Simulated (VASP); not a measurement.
# SrAl2H2 (P-3m1) in VASP: a series of runs, part 2 of 2

VASP 6.6.1.

**3. Single point, r2SCAN (strain +0.040 along x and y, +0.080 along z)**

Contents of POSCAR:

```
SrAl2H2
1.0
    4.7063098565      0.0000000000      0.0000000000
   -2.3531549283      4.0757838938      0.0000000000
    0.0000000000      0.0000000000      5.0991120000
Sr Al H
1 2 2
Direct
    0.0000000000      0.0000000000      0.0000000000
    0.3333333333      0.6666666667      0.4589000000
    0.6666666667      0.3333333333      0.5411000000
    0.3333333333      0.6666666667      0.0976000000
    0.6666666667      0.3333333333      0.9024000000
```

Contents of INCAR.step1:

```
SYSTEM = SrAl2H2
PREC = Accurate ; ENCUT = 520
ISMEAR = 0 ; SIGMA = 0.15
LREAL = .FALSE. ; LASPH = .TRUE.
NELM = 100 ; NBANDS = 17
GGA = PE ; ALGO = Normal
EDIFF = 1E-4 ; LWAVE = .TRUE.
LCHARG = .FALSE.
```

Contents of INCAR.step2:

```
SYSTEM = SrAl2H2
PREC = Accurate ; ENCUT = 520
EDIFF = 1E-6 ; ISMEAR = 0
SIGMA = 0.15 ; LREAL = .FALSE.
LASPH = .TRUE. ; NELM = 100
ALGO = Normal ; ISIF = 2
LWAVE = .FALSE. ; LCHARG = .FALSE.
METAGGA = R2SCAN ; LMIXTAU = .TRUE.
NBANDS = 17 ; ISTART = 1
```

Contents of KPOINTS:

```
regular mesh
0
G
  12 12 10
  0 0 0
```

Potentials or basis: VASP PAW PBE potentials, release 64 (Sr_sv, Al, H).

Launch:

```
$ cat potpaw_PBE.64/Sr_sv/POTCAR potpaw_PBE.64/Al/POTCAR potpaw_PBE.64/H/POTCAR > POTCAR
$ cp INCAR.step1 INCAR
$ mpirun -np 1 vasp_std > vasp.out
$ cp INCAR.step2 INCAR
$ mpirun -np 1 vasp_std > vasp.out
```

OUTCAR:

```text
SYSTEM = SrAl2H2
   PREC = Accurate
   ENCUT = 520
   EDIFF = 1E-6
   ISMEAR = 0
   LREAL = .FALSE.
   LASPH = .TRUE.
   NELM = 100
   ISIF = 2
   METAGGA = R2SCAN
   ISTART = 1

 ion  position               nearest neighbor table
   1  0.000  0.000  0.000-   4 2.76   5 2.76   5 2.76   4 2.76   5 2.76   4 2.76   2 3.59   3 3.59
                             2 3.59   3 3.59   3 3.59   2 3.59   3 3.87   2 3.87   3 3.87   2 3.87
   2  0.333  0.667  0.459-   4 1.84   3 2.75   3 2.75   3 2.75   1 3.59   1 3.59   1 3.59   1 3.87
                             1 3.87   1 3.87
   3  0.667  0.333  0.541-   5 1.84   2 2.75   2 2.75   2 2.75   1 3.59   1 3.59   1 3.59   1 3.87
                             1 3.87   1 3.87
   4  0.333  0.667  0.098-   2 1.84   1 2.76   1 2.76   1 2.76
   5  0.667  0.333  0.902-   3 1.84   1 2.76   1 2.76   1 2.76

  LATTYP: Found a hexagonal cell.
 ALAT       =     4.7063098565
 C/A-ratio  =     1.0834628734

  Lattice vectors:

 A1 = (   4.7063098565,   0.0000000000,   0.0000000000)
 A2 = (  -2.3531549283,   4.0757838938,   0.0000000000)
 A3 = (   0.0000000000,   0.0000000000,   5.0991120000)

Analysis of symmetry for initial positions (statically):
=====================================================================
 Subroutine PRICEL returns:
 Original cell was already a primitive cell.

 Routine SETGRP: Setting up the symmetry group for a
 hexagonal supercell.

 Subroutine GETGRP returns: Found 12 space group operations
 (whereof 12 operations were pure point group operations)
 out of a pool of 24 trial point group operations.

The static configuration has the point symmetry D_3d.

Analysis of symmetry for dynamics (positions and initial velocities):
=====================================================================
 Subroutine PRICEL returns:
 Original cell was already a primitive cell.

 Routine SETGRP: Setting up the symmetry group for a
 hexagonal supercell.

 Subroutine GETGRP returns: Found 12 space group operations
 (whereof 12 operations were pure point group operations)
[... 127 lines left out ...]
     AMIX     =   0.40;   BMIX     =  1.00
     AMIX_MAG =   1.60;   BMIX_MAG =  1.00
  volume/ion in A,a.u.               =      19.56       132.01
  Fermi-wavevector in a.u.,A,eV,Ry     =   0.931187  1.759688 11.797739  0.867109
  Thomas-Fermi vector in A             =   2.057654
   LORBIT       =      0    0 simple, 1 ext, 2 COOP (PROOUT), +10 PAW based schemes
   METAGGA = R2SCAN    functional components
   LHFCALC =     F    Hartree Fock is set to
   AEXX    =    0.0000 exact exchange contribution
   IVDW    =     0    specifies the selected vdW correction
   LEPSILON=     F    determine dielectric tensor
   LRPA    =     F    only Hartree local field effects (RPA)
 non-spin polarized calculation
 Gauss-broadening in eV      SIGMA  =   0.15
  energy-cutoff  :      520.00
  volume of cell :       97.81
 maximum number of plane-waves:      2665
 NGX is ok and might be reduce to    36
   NGX = 17   NGY = 17   NGZ = 19

 number of electron      18.0000002 magnetization

 Free energy of the ion-electron system (eV)
  ---------------------------------------------------
  ext. energy  EPLUGINS =         0.00000000
  ---------------------------------------------------
  free energy    TOTEN  =       -37.02029773 eV

  energy without entropy =      -37.01759708  energy(sigma->0) =      -37.01894741

 E-fermi :   3.3640     XC(G=0):  -8.8880

 val. band max:        3.3163133016   @ k =   0.0833  -0.0000   0.5000
 cond. band min:       3.3717967958   @ k =   0.4167   0.0000   0.0000
 fundamental gap:      0.0554834942
 Fermi energy:         3.3640198037

 k-point     1 :       0.0000    0.0000    0.0000
  band No.  band energies     occupation
      1     -34.5226      2.00000
      2     -15.8985      2.00000
      3     -15.8392      2.00000
      4     -15.8392      2.00000
      5      -5.2799      2.00000
      6      -1.1368      2.00000
[... 457 lines left out ...]
      4     -15.8428      2.00000
      5      -4.9797      2.00000
      6      -1.5849      2.00000
[... 9 lines left out ...]
     16       7.5879      0.00000
     17       7.8601      0.00000

 [... further k-points ...]
[... 5 lines left out ...]
  --------------------------------------------------------------------------------------
  -------------------------------------------------------------------------------------
  Total       -3.2908213     -3.2908213     -4.8483897      0.0000000      0.0000000     -0.0000000
  in kB      -53.9049527    -53.9049527    -79.4185372      0.0000000      0.0000000     -0.0000000
  external PRESSURE =     -62.4094809 kB  Pullay stress =       0.0000000 kB

 VOLUME and BASIS-vectors are now :
 -----------------------------------------------------------------------------
  energy-cutoff  :      520.00
  volume of cell :       97.81
      direct lattice vectors                 reciprocal lattice vectors
     4.706309856  0.000000000  0.000000000     0.212480697  0.122675788  0.000000000
    -2.353154928  4.075783894  0.000000000     0.000000000  0.245351576  0.000000000
     0.000000000  0.000000000  5.099112000     0.000000000  0.000000000  0.196112578

 POSITION                                       TOTAL-FORCE (eV/Angst)
 -----------------------------------------------------------------------------------
      0.00000      0.00000      0.00000        -0.000000      0.000000      0.000000
     -0.00000      2.71719      2.33998        -0.000000      0.000000     -0.482701
      2.35315      1.35859      2.75913         0.000000     -0.000000      0.482701
     -0.00000      2.71719      0.49767        -0.000000      0.000000      0.724671
      2.35315      1.35859      4.60144        -0.000000      0.000000     -0.724671
 -----------------------------------------------------------------------------------
    total drift:                               -0.000000      0.000000     -0.000000

  FREE ENERGIE OF THE ION-ELECTRON SYSTEM (eV)
  ---------------------------------------------------
  free  energy   TOTEN  =       -37.0202977308 eV

  energy  without entropy=      -37.0175970818  energy(sigma->0) =      -37.01894741
```

OUTCAR.step1:

```text
SYSTEM = SrAl2H2
   PREC = Accurate
   ENCUT = 520
   ISMEAR = 0
   LREAL = .FALSE.
   LASPH = .TRUE.
   NELM = 100
[... 716 lines left out ...]
      2.35315      1.35859      2.75913         0.000000     -0.000000      0.344425
     -0.00000      2.71719      0.49767        -0.000000      0.000000      0.596372
      2.35315      1.35859      4.60144        -0.000000      0.000000     -0.596372
 -----------------------------------------------------------------------------------
    total drift:                               -0.000000      0.000000     -0.000000

  FREE ENERGIE OF THE ION-ELECTRON SYSTEM (eV)
  ---------------------------------------------------
  free  energy   TOTEN  =       -17.1139718821 eV

  energy  without entropy=      -17.1103449678  energy(sigma->0) =      -17.11215842
```

OSZICAR.step1:

```text
N       E                     dE             d eps       ncg     rms          rms(c)
DAV:   1     0.477026964282E+02    0.47703E+02   -0.73983E+03  5508   0.896E+02
DAV:   2    -0.143978065862E+02   -0.62101E+02   -0.59993E+02  7033   0.158E+02
DAV:   3    -0.176392175162E+02   -0.32414E+01   -0.32257E+01  8964   0.306E+01
DAV:   4    -0.177203593758E+02   -0.81142E-01   -0.81105E-01  7720   0.420E+00
DAV:   5    -0.177217158866E+02   -0.13565E-02   -0.13564E-02  8605   0.524E-01    0.106E+01
DAV:   6    -0.172482513304E+02    0.47346E+00   -0.30111E-01  7244   0.309E+00    0.607E+00
DAV:   7    -0.171130722528E+02    0.13518E+00   -0.67401E-01  7198   0.432E+00    0.180E+00
DAV:   8    -0.171179426733E+02   -0.48704E-02   -0.67343E-02  7212   0.118E+00    0.203E+00
DAV:   9    -0.171204612167E+02   -0.25185E-02   -0.18490E-03  7861   0.269E-01    0.162E+00
DAV:  10    -0.171234994106E+02   -0.30382E-02   -0.62848E-02  6999   0.149E+00    0.648E+00
DAV:  11    -0.171154982240E+02    0.80012E-02   -0.22214E-02  6488   0.979E-01    0.269E+00
DAV:  12    -0.171143774231E+02    0.11208E-02   -0.36786E-03  9814   0.342E-01    0.137E+00
DAV:  13    -0.171142043428E+02    0.17308E-03   -0.26076E-04  7112   0.988E-02    0.954E-01
DAV:  14    -0.171139631553E+02    0.24119E-03   -0.10830E-03  8581   0.184E-01    0.589E-02
DAV:  15    -0.171139718821E+02   -0.87268E-05   -0.58255E-05  4086   0.513E-02
   1 F= -.17113972E+02 E0= -.17112158E+02  d E =-.362691E-02
```

Run time: 6 min. Hardware: 1 thread of Intel Xeon 6975P-C (Granite Rapids), shared host; peak memory 0.43 GiB.

What came out:

* Free energy: -37.0203 eV
* Pressure: -6.2 GPa
* Largest force: 0.725 eV/Å
* Band gap on the k mesh: zero (bands 9 and 10 overlap by 0.28 eV)

Forces on the atoms (eV/Å):
```
Sr   0.000  0.000  0.000
Al   0.000  0.000 -0.483
Al   0.000  0.000  0.483
H    0.000  0.000  0.725
H    0.000  0.000 -0.725
```

Caveat: the cell differs from its parent crystal (strain +0.040 along x and y, +0.080 along z); the cell stands under tension; the PAW data sets were made with another functional, which shifts forces and pressure a little.

The gap in the log of VASP goes by the Fermi energy; the results here count the filled bands.